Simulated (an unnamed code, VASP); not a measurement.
# Li2Se in two plane-wave programs, part 3 of 3

One calculation is typed for both programs; each brings its own data sets. How far apart do they land? The cell is taken from a series of runs on this material, whose earlier steps may have relaxed, scaled, displaced or heated it; both programs get it as it stands.

VASP 6.6.1 and the unnamed code.

So far: Set-up; the unnamed code: zone-centre phonons, LDA; VASP: zone-centre phonons, LDA.

### 3. VASP: zone-centre phonons, LDA (continued)

Level of this step: LDA; plane waves and PAW (Li_sv, Se) (VASP).

From OUTCAR (step 3):

```text
ion  position               nearest neighbor table
   1  0.750  0.750  0.750-   3 2.53   3 2.53   3 2.53   3 2.53
   2  0.250  0.250  0.250-   3 2.53   3 2.53   3 2.53   3 2.53
   3  0.000  0.000  0.000-   1 2.53   1 2.53   1 2.53   1 2.53   2 2.53   2 2.53   2 2.53   2 2.53

  LATTYP: Found a face centered cubic cell.
 ALAT       =     5.8376173640

 Subroutine GETGRP returns: Found 48 space group operations
 (whereof 48 operations were pure point group operations)

The static configuration has the point symmetry O_h .

 Found     29 irreducible k-points:

   k-points           NKPTS =     29   k-points in BZ     NKDIM =     29   number of bands    NBANDS=     12

   dimension x,y,z NGX =    40 NGY =   40 NGZ =   40
   dimension x,y,z NGXF=    80 NGYF=   80 NGZF=   80

   ENCUT  =  750.0 eV  55.12 Ry    7.42 a.u.   9.22  9.22  9.22*2*pi/ulx,y,z

   NELECT =      12.0000    total number of electrons

 k-points in reciprocal lattice and weights: Automatic mesh
   0.00000000  0.00000000  0.00000000       0.002
   0.12500000  0.00000000  0.00000000       0.016
   0.25000000  0.00000000  0.00000000       0.016
   0.37500000  0.00000000  0.00000000       0.016
   0.50000000  0.00000000  0.00000000       0.008
   0.12500000  0.12500000  0.00000000       0.012
   0.25000000  0.12500000  0.00000000       0.047
   0.37500000  0.12500000  0.00000000       0.047
   0.50000000  0.12500000  0.00000000       0.047
[...]
-0.37500000  0.50000000  0.12500000       0.023
  -0.25000000  0.50000000  0.25000000       0.012

 average (electrostatic) potential at core
       1 -64.9236       2 -64.9236       3 -60.9784

  Total        0.0672897      0.0672897      0.0672897      0.0000000      0.0000000      0.0000000
  in kB        2.1677646      2.1677646      2.1677646      0.0000000      0.0000000      0.0000000
  external PRESSURE =       2.1677646 kB  Pullay stress =       0.0000000 kB

  energy-cutoff  :      750.00
  volume of cell :       49.73
      direct lattice vectors                 reciprocal lattice vectors
    -2.918808682  0.000000000  2.918808682    -0.171302766 -0.171302766  0.171302766
     0.000000000  2.918808682  2.918808682     0.171302766  0.171302766  0.171302766
    -2.918808682  2.918808682  0.000000000    -0.171302766  0.171302766 -0.171302766

 POSITION                                       TOTAL-FORCE (eV/Angst)
 -----------------------------------------------------------------------------------
     -4.37821      4.37821      4.37821         0.000000     -0.000000     -0.000000
     -1.45940      1.45940      1.45940        -0.000000      0.000000      0.000000
      0.00000      0.00000      0.00000        -0.000000     -0.000000     -0.000000
 -----------------------------------------------------------------------------------
    total drift:                                0.000000      0.000000      0.000000

 MACROSCOPIC STATIC DIELECTRIC TENSOR (including local field effects in DFT)
 ------------------------------------------------------
           4.466109    -0.000000     0.000000
          -0.000000     4.466109    -0.000000
          -0.000000    -0.000000     4.466109
 ------------------------------------------------------

 PIEZOELECTRIC TENSOR (including local field effects)  for field in x, y, z        (C/m^2)
          XX          YY          ZZ          XY          YZ          ZX
  --------------------------------------------------------------------------------
  x     0.00000     0.00000     0.00000     0.00000     0.00000     0.00000
  y     0.00000     0.00000     0.00000     0.00000     0.00000     0.00000
  z     0.00000     0.00000     0.00000     0.00000     0.00000     0.00000

 BORN EFFECTIVE CHARGES (including local field effects) (in |e|, cummulative output)
 ---------------------------------------------------------------------------------
 ion    1
    1     0.91760     0.00000     0.00000
    2     0.00000     0.91760     0.00000
    3     0.00000    -0.00000     0.91760
 ion    2
    1     0.91760     0.00000     0.00000
    2    -0.00000     0.91760     0.00000
    3     0.00000     0.00000     0.91760
 ion    3
    1    -1.83519     0.00000    -0.00000
    2     0.00000    -1.83519    -0.00000
    3    -0.00000     0.00000    -1.83519

 Eigenvectors and eigenvalues of the dynamical matrix
 ----------------------------------------------------

   1 f  =   11.161506 THz    70.129812 2PiTHz  372.307775 cm-1    46.160260 meV
             X         Y         Z           dx          dy          dz
     -4.378213  4.378213  4.378213    -0.029275    0.544835    0.449775
     -1.459404  1.459404  1.459404     0.029275   -0.544835   -0.449775
      0.000000  0.000000  0.000000     0.000000   -0.000000    0.000000

   2 f  =   11.161506 THz    70.129812 2PiTHz  372.307775 cm-1    46.160260 meV
             X         Y         Z           dx          dy          dz
     -4.378213  4.378213  4.378213    -0.024132    0.449127   -0.545621
     -1.459404  1.459404  1.459404     0.024132   -0.449127    0.545621
      0.000000  0.000000  0.000000    -0.000000    0.000000    0.000000

   3 f  =   11.161506 THz    70.129812 2PiTHz  372.307775 cm-1    46.160260 meV
             X         Y         Z           dx          dy          dz
     -4.378213  4.378213  4.378213     0.706088    0.037939    0.000000
     -1.459404  1.459404  1.459404    -0.706088   -0.037939   -0.000000
      0.000000  0.000000  0.000000     0.000000    0.000000    0.000000

   4 f  =    9.126473 THz    57.343320 2PiTHz  304.426365 cm-1    37.744042 meV
             X         Y         Z           dx          dy          dz
     -4.378213  4.378213  4.378213    -0.000000   -0.000000   -0.651280
     -1.459404  1.459404  1.459404    -0.000000   -0.000000   -0.651280
      0.000000  0.000000  0.000000    -0.000000   -0.000000    0.389448

   5 f  =    9.126473 THz    57.343320 2PiTHz  304.426365 cm-1    37.744042 meV
             X         Y         Z           dx          dy          dz
     -4.378213  4.378213  4.378213     0.651280    0.000000    0.000000
     -1.459404  1.459404  1.459404     0.651280   -0.000000   -0.000000
      0.000000  0.000000  0.000000    -0.389448   -0.000000    0.000000

   6 f  =    9.126473 THz    57.343320 2PiTHz  304.426365 cm-1    37.744042 meV
             X         Y         Z           dx          dy          dz
     -4.378213  4.378213  4.378213    -0.000000   -0.651280    0.000000
     -1.459404  1.459404  1.459404    -0.000000   -0.651280    0.000000
      0.000000  0.000000  0.000000     0.000000    0.389448    0.000000

   7 f/i=    0.011269 THz     0.070807 2PiTHz    0.375903 cm-1     0.046606 meV
             X         Y         Z           dx          dy          dz
     -4.378213  4.378213  4.378213     0.032669    0.211388    0.173444
     -1.459404  1.459404  1.459404     0.032669    0.211388    0.173444
      0.000000  0.000000  0.000000     0.109265    0.707014    0.580106

   8 f/i=    0.011269 THz     0.070807 2PiTHz    0.375903 cm-1     0.046606 meV
             X         Y         Z           dx          dy          dz
     -4.378213  4.378213  4.378213    -0.043915   -0.168354    0.213456
     -1.459404  1.459404  1.459404    -0.043915   -0.168354    0.213456
      0.000000  0.000000  0.000000    -0.146878   -0.563082    0.713930

   9 f/i=    0.011269 THz     0.070807 2PiTHz    0.375903 cm-1     0.046606 meV
             X         Y         Z           dx          dy          dz
     -4.378213  4.378213  4.378213     0.269887   -0.052981    0.013738
     -1.459404  1.459404  1.459404     0.269887   -0.052981    0.013738
      0.000000  0.000000  0.000000     0.902673   -0.177203    0.045947

 MACROSCOPIC STATIC DIELECTRIC TENSOR IONIC CONTRIBUTION
 ------------------------------------------------------
           3.009318     0.000000    -0.000000
           0.000000     3.009318     0.000000
          -0.000000     0.000000     3.009318
 ------------------------------------------------------

 ELASTIC MODULI CONTR FROM IONIC RELAXATION (kBar)
 Direction    XX          YY          ZZ          XY          YZ          ZX
 --------------------------------------------------------------------------------
 XX          -0.0000      0.0000     -0.0000     -0.0000      0.0000     -0.0000
 YY           0.0000     -0.0000      0.0000     -0.0000      0.0000      0.0000
 ZZ          -0.0000      0.0000     -0.0000     -0.0000      0.0000     -0.0000
 XY          -0.0000     -0.0000     -0.0000    -66.3733     -0.0000      0.0000
 YZ           0.0000      0.0000      0.0000     -0.0000    -66.3733      0.0000
 ZX          -0.0000      0.0000     -0.0000      0.0000      0.0000    -66.3733
 --------------------------------------------------------------------------------

 PIEZOELECTRIC TENSOR IONIC CONTR  for field in x, y, z        (C/m^2)
          XX          YY          ZZ          XY          YZ          ZX
  --------------------------------------------------------------------------------
  x     0.00000     0.00000    -0.00000    -0.00000    -0.00000    -0.00000
  y    -0.00000    -0.00000    -0.00000    -0.00000     0.00000     0.00000
  z    -0.00000     0.00000    -0.00000    -0.00000     0.00000    -0.00000
```

### 4. Side by side

Known differences besides the potentials themselves: the two LDA forms differ slightly; fixed occupations in the unnamed code, narrow Gaussian smearing in VASP; VASP's response is taken on the typed mesh, the unnamed code refines its own for the field response alone; the data sets hold 22 valence electrons in the unnamed code (on norm-conserving files, of PseudoDojo where its log says so) and 12 in VASP; the cutoff is 1061.24 eV in the unnamed code and 750 eV in VASP; VASP's log shows a relativistic correction to its local exchange, the unnamed code's none; the unnamed code's log warns that its cutoff lies below the recommended one. Total energies have different zeros and are not compared.

Compared:

| quantity | unnamed code | VASP | difference |
| --- | --- | --- | --- |
| ε∞ xx | 4.45 | 4.47 | -0.43 % |
| ε∞ yy | 4.45 | 4.47 | -0.43 % |
| ε∞ zz | 4.45 | 4.47 | -0.43 % |
| Born charge of Li1 (mean of the diagonal) (e) | 0.92 | 0.92 | 0.00 |
| Born charge of Se3 (mean of the diagonal) (e) | -1.84 | -1.84 | 0.00 |
| optical mode 1 to 3 (cm⁻¹) | 305.5 | 304.4 | +0.36 % |
| optical mode 4 to 6 (cm⁻¹) | 367.4 | 372.3 | -1.31 % |

Modes are paired by rising frequency, not by their patterns, so a pair may set unlike modes beside each other; they are those without the splitting of longitudinal modes.

### 5. Outcome

| Item | Value |
| --- | --- |
| r.m.s. difference of the optical zone-centre modes, each program's sorted by frequency (zone-centre phonons, LDA) | 3.5 cm⁻¹ |
| difference in optical mode 4 to 6 (zone-centre phonons, LDA) | -1.3 % |

**Reading.** The r.m.s. difference of the optical zone-centre modes, each program's sorted by frequency is 3.5 cm⁻¹ (zone-centre phonons, LDA). The data sets hold unlike numbers of valence electrons (22 in the unnamed code and 12 in VASP), so part of the differences may come from the potentials. Among the rows given in per cent, the largest difference of the zone-centre phonons, LDA pair is in optical mode 4 to 6, -1.3 %. How closely two codes agree says nothing of how well the functional describes the real material.

What the underlying runs cost (LDA, Li2Se, 3 atoms, k-mesh 8×8×8), on shared hosts:

| program | run | cutoff | hardware | wall time |
| --- | --- | --- | --- | --- |
| VASP | DFPT phonons and dielectric response | 750 eV | 2 MPI ranks of Intel Xeon Platinum 8259CL at 2.50GHz (Skylake/Cascade Lake) | not given |
| unnamed code | DFPT phonons and Raman tensors | 1061.2 eV | 4 threads of Arm Neoverse V2 | 2 min |

[Lines on the potential files, build, host, timing and source positions are cut from VASP's logs without a mark.]

[Logs are printed without paths, hosts, clocks, repeated set-up lines and the standing remarks that a program may print on its own settings, such as how far it seeks lower states.]

[Hosts, paths, dates, database ids (printed as entryN), source tags and the programs' standing remarks are cut or masked in the printed files.]

[VASP runs that did not converge can be left out without a line of their own.]
